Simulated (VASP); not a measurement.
# ZnCu2SnSe4: formation energy of Te on the Se site, part 4 of 5

How easily does Te on the Se site form in ZnCu2SnSe4? The host is relaxed first, then a supercell is run with and without the defect. The start is a computed cell from the Materials Project.

VASP 6.6.1, plane waves and PAW; the level of theory is named at each step.

So far. Step 5 (Reference Te): The run ended after 14 ionic steps, 0.114 eV below its first step, once forces and stress met EDIFFG = -0.02. Step 5 (Reference Te): Energy at zero smearing: -10.57891 eV.

## 6. Reference Se

This step: PBEsol; plane waves and PAW (Se) (VASP 6.6.1).

System of this step: Se. The structure is trigonal, space group P3_121 (No. 152). Conventional cell: a = 4.505 Å, b = 4.505 Å, c = 4.979 Å, α = 90.00°, β = 90.00°, γ = 120.00°. Nearest to Se lie 2 Se at 2.38 Å.

The reference for Se is its crystal, relaxed at the cutoff of the large cell.

INCAR reads:

```
SYSTEM = Se
PREC = Normal
ENCUT = 300
EDIFF = 1E-05
NELM = 120
ISMEAR = 0
SIGMA = 0.1
LREAL = Auto
ALGO = Fast
GGA = PS
NBANDS = 15
LORBIT = 11
LWAVE = .FALSE.
LCHARG = .FALSE.
KPAR = 4
LASPH = .TRUE.
IBRION = 2
NSW = 25
ISIF = 3
EDIFFG = -0.02
POTIM = 0.4
```

POSCAR reads:

```
Se
1.0
    4.5048207049      0.0000000000      0.0000000000
   -2.2524103524      3.9012891699      0.0000000000
    0.0000000000      0.0000000000      4.9787963167
Se
3
Direct
    0.2178929800      0.0000000000      0.3333333300
    0.0000000000      0.2178929800      0.6666666700
    0.7821070200      0.7821070200      0.0000000000
```

KPOINTS reads:

```
Automatic mesh
0
Gamma
7 7 6
0 0 0
```

Potentials, in the order of the species: Se (PBE family, release 64).

Started as:

```
> mpirun -np 4 vasp_std
```

What it wrote:

```text
[banner, memory and clock lines left out]
running    4 mpi-ranks, on    1 nodes
 distrk:  each k-point on    1 cores,    4 groups
 distr:  one band on    1 cores,    1 groups

 POSCAR found type information on POSCAR Se
 POSCAR found :  1 types and       3 ions
 [... a notice as in an earlier step ...]

 [... a notice as in an earlier step ...]

 LDA part: xc-table for (Slater+PW92), standard interpolation
 POSCAR, INCAR and KPOINTS ok, starting setup
 FFT: planning ... GRIDC
 FFT: planning ... GRID_SOFT
 FFT: planning ... GRID
 WAVECAR not read
 entering main loop
       N       E                     dE             d eps       ncg     rms          rms(c)
DAV:   1     0.613584892482E+02    0.61358E+02   -0.52524E+03  1200   0.637E+02
DAV:   2    -0.772800234981E+01   -0.69086E+02   -0.66274E+02  1613   0.136E+02
DAV:   3    -0.115202390360E+02   -0.37922E+01   -0.37810E+01  1410   0.368E+01
DAV:   4    -0.115448072236E+02   -0.24568E-01   -0.24562E-01  1613   0.353E+00
DAV:   5    -0.115450035490E+02   -0.19633E-03   -0.19632E-03  1452   0.298E-01    0.681E+00
RMM:   6    -0.114676054402E+02    0.77398E-01   -0.34969E-02  1200   0.109E+00    0.411E+00
RMM:   7    -0.114370275704E+02    0.30578E-01   -0.73453E-02  1205   0.173E+00    0.199E-01
RMM:   8    -0.114364237556E+02    0.60381E-03   -0.65027E-03  1200   0.566E-01    0.409E-02
RMM:   9    -0.114364904644E+02   -0.66709E-04   -0.57163E-04  1200   0.180E-01    0.353E-02
RMM:  10    -0.114365080258E+02   -0.17561E-04   -0.93733E-05  1188   0.707E-02    0.207E-02
RMM:  11    -0.114365087290E+02   -0.70323E-06   -0.27605E-05   925   0.346E-02
   1 F= -.11436509E+02 E0= -.11436509E+02  d E =-.114365E+02
 curvature:   0.00 expect dE= 0.000E+00 dE for cont linesearch  0.000E+00
 trial: gam= 0.00000 g(F)=  0.442E-02 g(S)=  0.685E-02 ort = 0.000E+00 (trialstep = 0.100E+01)
 search vector abs. value=  0.113E-01
 bond charge predicted
       N       E                     dE             d eps       ncg     rms          rms(c)
DAV:   1    -0.114613292894E+02   -0.24821E-01   -0.52060E-01  1228   0.387E+00    0.506E-01
RMM:   2    -0.114508433943E+02    0.10486E-01   -0.19213E-02  1200   0.805E-01    0.265E-01
RMM:   3    -0.114474149476E+02    0.34284E-02   -0.12734E-02  1200   0.582E-01    0.848E-02
RMM:   4    -0.114475036814E+02   -0.88734E-04   -0.83437E-04  1200   0.196E-01    0.557E-02
RMM:   5    -0.114475237355E+02   -0.20054E-04   -0.14374E-04  1200   0.751E-02    0.246E-02
RMM:   6    -0.114475268692E+02   -0.31336E-05   -0.19260E-05   910   0.298E-02
   2 F= -.11447527E+02 E0= -.11447527E+02  d E =-.110181E-01
[... from here on, the cycles between the ionic steps are left out ...]
   3 F= -.11476631E+02 E0= -.11476631E+02  d E =-.401223E-01
   4 F= -.11501616E+02 E0= -.11501616E+02  d E =-.651070E-01
   5 F= -.11504865E+02 E0= -.11504865E+02  d E =-.324961E-02
   6 F= -.11513678E+02 E0= -.11513678E+02  d E =-.120619E-01
   7 F= -.11527111E+02 E0= -.11527111E+02  d E =-.254952E-01
   8 F= -.11538308E+02 E0= -.11538308E+02  d E =-.366919E-01
   9 F= -.11545396E+02 E0= -.11545396E+02  d E =-.708865E-02
  10 F= -.11553166E+02 E0= -.11553166E+02  d E =-.148581E-01
  11 F= -.11553167E+02 E0= -.11553167E+02  d E =-.148597E-01
  12 F= -.11553182E+02 E0= -.11553182E+02  d E =-.148740E-01
  13 F= -.11553183E+02 E0= -.11553183E+02  d E =-.148756E-01
  14 F= -.11554044E+02 E0= -.11554044E+02  d E =-.860935E-03
  15 F= -.11556215E+02 E0= -.11556215E+02  d E =-.303133E-02
  16 F= -.11558710E+02 E0= -.11558710E+02  d E =-.552700E-02
  17 F= -.11559021E+02 E0= -.11559021E+02  d E =-.583723E-02
  18 F= -.11559283E+02 E0= -.11559283E+02  d E =-.262940E-03
  19 F= -.11559324E+02 E0= -.11559324E+02  d E =-.303543E-03
  20 F= -.11559532E+02 E0= -.11559532E+02  d E =-.207763E-03
 ZBRENT: can't locate minimum, use default step
 trial-energy change:   -0.000208  1 .order   -0.000212   -0.000223   -0.000200
 step:   2.1524(harm=  5.0645)  dis= 0.00472  next Energy=   -11.560376 (dE=-0.105E-02)
 bond charge predicted
       N       E                     dE             d eps       ncg     rms          rms(c)
DAV:   1    -0.115616986618E+02   -0.21677E-02   -0.99337E-02  1214   0.173E+00    0.207E-01
RMM:   2    -0.115604578899E+02    0.12408E-02   -0.38341E-03  1200   0.383E-01    0.109E-01
RMM:   3    -0.115599572179E+02    0.50067E-03   -0.14862E-03  1200   0.214E-01    0.403E-02
RMM:   4    -0.115599629604E+02   -0.57425E-05   -0.15303E-04  1200   0.804E-02    0.219E-02
RMM:   5    -0.115599653680E+02   -0.24076E-05   -0.14931E-05   858   0.254E-02
  21 F= -.11559965E+02 E0= -.11559965E+02  d E =-.641317E-03
 curvature:  -3.33 expect dE=-0.247E-03 dE for cont linesearch -0.129E-03
 trial: gam=-0.21465 g(F)=  0.177E-04 g(S)=  0.564E-04 ort = 0.190E-03 (trialstep = 0.861E+00)
 search vector abs. value=  0.355E-04
 reached required accuracy - stopping structural energy minimisation
```

Run time: 24 s. Hardware: 4 MPI ranks of Intel Xeon 6975P-C (Granite Rapids), shared host; peak memory 0.59 GiB; 84 s of CPU time.

Parts of OUTCAR (step 6):

```text
   k-points           NKPTS =     40   k-points in BZ     NKDIM =     40   number of bands    NBANDS=     15

   ENCUT  =  300.0 eV  22.05 Ry    4.70 a.u.   6.36  6.36  7.03*2*pi/ulx,y,z

   NELECT =      18.0000    total number of electrons

 E-fermi :   4.1385

 k-point     1 :       0.0000    0.0000    0.0000
  band No.  band energies     occupation
    ...
      5       0.2918      2.00000
      6       0.2918      2.00000
      7       1.8391      2.00000
      8       1.8391      2.00000
      9       3.1841      2.00000
     10       5.1507      0.00000
     11       5.1507      0.00000
     12       5.7772      0.00000
     13       9.9845      0.00000
     14       9.9845      0.00000
    ...

  Total       -0.0337608     -0.0337608     -0.0459032     -0.0000000     -0.0000000     -0.0000000
  in kB       -0.7467036     -0.7467036     -1.0152622     -0.0000000     -0.0000000     -0.0000000
  external PRESSURE =      -0.8362231 kB  Pullay stress =       0.0000000 kB

 POSITION                                       TOTAL-FORCE (eV/Angst)
 -----------------------------------------------------------------------------------
      1.00417     -0.00000      1.71246         0.012375     -0.000000     -0.000000
      3.53299      0.86963      3.42492        -0.006188      0.010717      0.000000
      1.51546      2.62485     -0.00000        -0.006188     -0.010717      0.000000
 -----------------------------------------------------------------------------------
    total drift:                                0.000002     -0.000005      0.000000

  FREE ENERGIE OF THE ION-ELECTRON SYSTEM (eV)
  ---------------------------------------------------
  free  energy   TOTEN  =       -11.5599653680 eV

  energy  without entropy=      -11.5599653680  energy(sigma->0) =      -11.55996537

[... 3 parts as in an earlier step ...]

[... 13 further parts left out ...]
```

CONTCAR:

```
Se
   1.00000000000000
     4.0350772463153950   -0.0000000000057993   -0.0000000000000000
    -2.0175386231179342    3.4944794015185194    0.0000000000000000
    -0.0000000000000000    0.0000000000000000    5.1373750180724898
  Se
     3
Direct
     0.2488589824916581    0.0000000000000163    0.3333333300000021
     0.9999999999999973    0.2488589824916206    0.6666666699999979
     0.7511410175083443    0.7511410175083630    0.0000000000000000
```

The steps of the relaxation:

| step | energy less that of the first step (eV) | largest force (eV/Å) | pressure (GPa) | volume (Å³) |
| --- | --- | --- | --- | --- |
| 1 | 0.0000 | 0.1953 | -0.69 | 87.50 |
| 2 | -0.0110 | 0.2177 | -0.53 | 86.24 |
| 3 | -0.0401 | 0.3025 | 0.15 | 82.52 |
| 4 | -0.0651 | 0.4970 | 2.38 | 75.35 |
| 5 | -0.0684 | 0.4762 | 2.32 | 75.14 |
| 6 | -0.0772 | 0.4146 | 2.17 | 74.50 |
| 7 | -0.0906 | 0.3040 | 2.07 | 73.23 |
| 8 | -0.1018 | 0.1336 | 2.07 | 70.70 |
| 9 | -0.1089 | 0.0801 | 1.43 | 71.37 |
| 10 | -0.1167 | 0.0572 | 0.01 | 73.06 |
| 11 | -0.1167 | 0.0702 | -0.18 | 73.24 |
| 12 | -0.1167 | 0.0667 | -0.16 | 73.19 |
| 13 | -0.1167 | 0.0626 | -0.11 | 73.14 |
| 14 | -0.1175 | 0.0533 | -0.10 | 73.12 |
| 15 | -0.1197 | 0.0264 | -0.06 | 73.07 |
| 16 | -0.1222 | 0.0247 | 0.01 | 72.96 |
| 17 | -0.1225 | 0.0507 | 0.04 | 72.90 |
| 18 | -0.1228 | 0.0251 | -0.12 | 72.94 |
| 19 | -0.1228 | 0.0101 | -0.23 | 72.97 |
| 20 | -0.1230 | 0.0111 | -0.20 | 72.83 |
| 21 | -0.1235 | 0.0124 | -0.08 | 72.44 |

| conventional cell, symmetrised | before | after | change |
| --- | --- | --- | --- |
| a (Å) | 4.505 | 4.035 | -10.4 % |
| b (Å) | 4.505 | 4.035 | -10.4 % |
| c (Å) | 4.979 | 5.137 | +3.2 % |
| volume (Å³/atom) | 29.17 | 24.15 | -17.2 % |

The atoms that moved most (Å, as changes of fractional coordinates times the final cell):

| atom | dx | dy | dz | length |
| --- | --- | --- | --- | --- |
| Se1 | 0.125 | 0.000 | 0.000 | 0.125 |
| Se3 | -0.062 | -0.108 | 0.000 | 0.125 |
| Se2 | -0.062 | 0.108 | 0.000 | 0.125 |

Final coordinates:

```cif
data_structure
_symmetry_space_group_name_H-M 'P 1'
_symmetry_Int_Tables_number 1
_cell_length_a 4.0351
_cell_length_b 4.0351
_cell_length_c 5.1374
_cell_angle_alpha 90.000
_cell_angle_beta 90.000
_cell_angle_gamma 120.000
_cell_volume 72.44
loop_
_atom_site_label
_atom_site_type_symbol
_atom_site_fract_x
_atom_site_fract_y
_atom_site_fract_z
_atom_site_occupancy
Se1 Se 0.24886 0.00000 0.33333 1
Se2 Se 0.00000 0.24886 0.66667 1
Se3 Se 0.75114 0.75114 0.00000 1
```

This step gave:

```yaml
electronic_cycles: 107
free_energy_toten: -11.56 eV
fermi_energy: 4.138 eV
gap_on_the_k_mesh: 0.8927 eV
least_direct_gap_on_the_k_mesh: 1.103 eV
```

The run ended after 21 ionic steps, 0.123 eV below its first step, once forces and stress met EDIFFG = -0.02.

Energy at zero smearing: -11.55997 eV.

(Continued in part 5 of 5.)

[Lines on the potential files, build, host, timing and source positions are cut from VASP's logs without a mark.]

[Logs are printed without paths, hosts, clocks, repeated set-up lines and the standing remarks that a program may print on its own settings, such as how far it seeks lower states.]

[Hosts, paths, dates, database ids (printed as entryN), source tags and the programs' standing remarks are cut or masked in the printed files.]

[In band tables of VASP the shares of atoms and orbitals are scaled to a sum of 1 inside the atoms' spheres.]

[Runs that stopped without an error message from VASP are left out.]
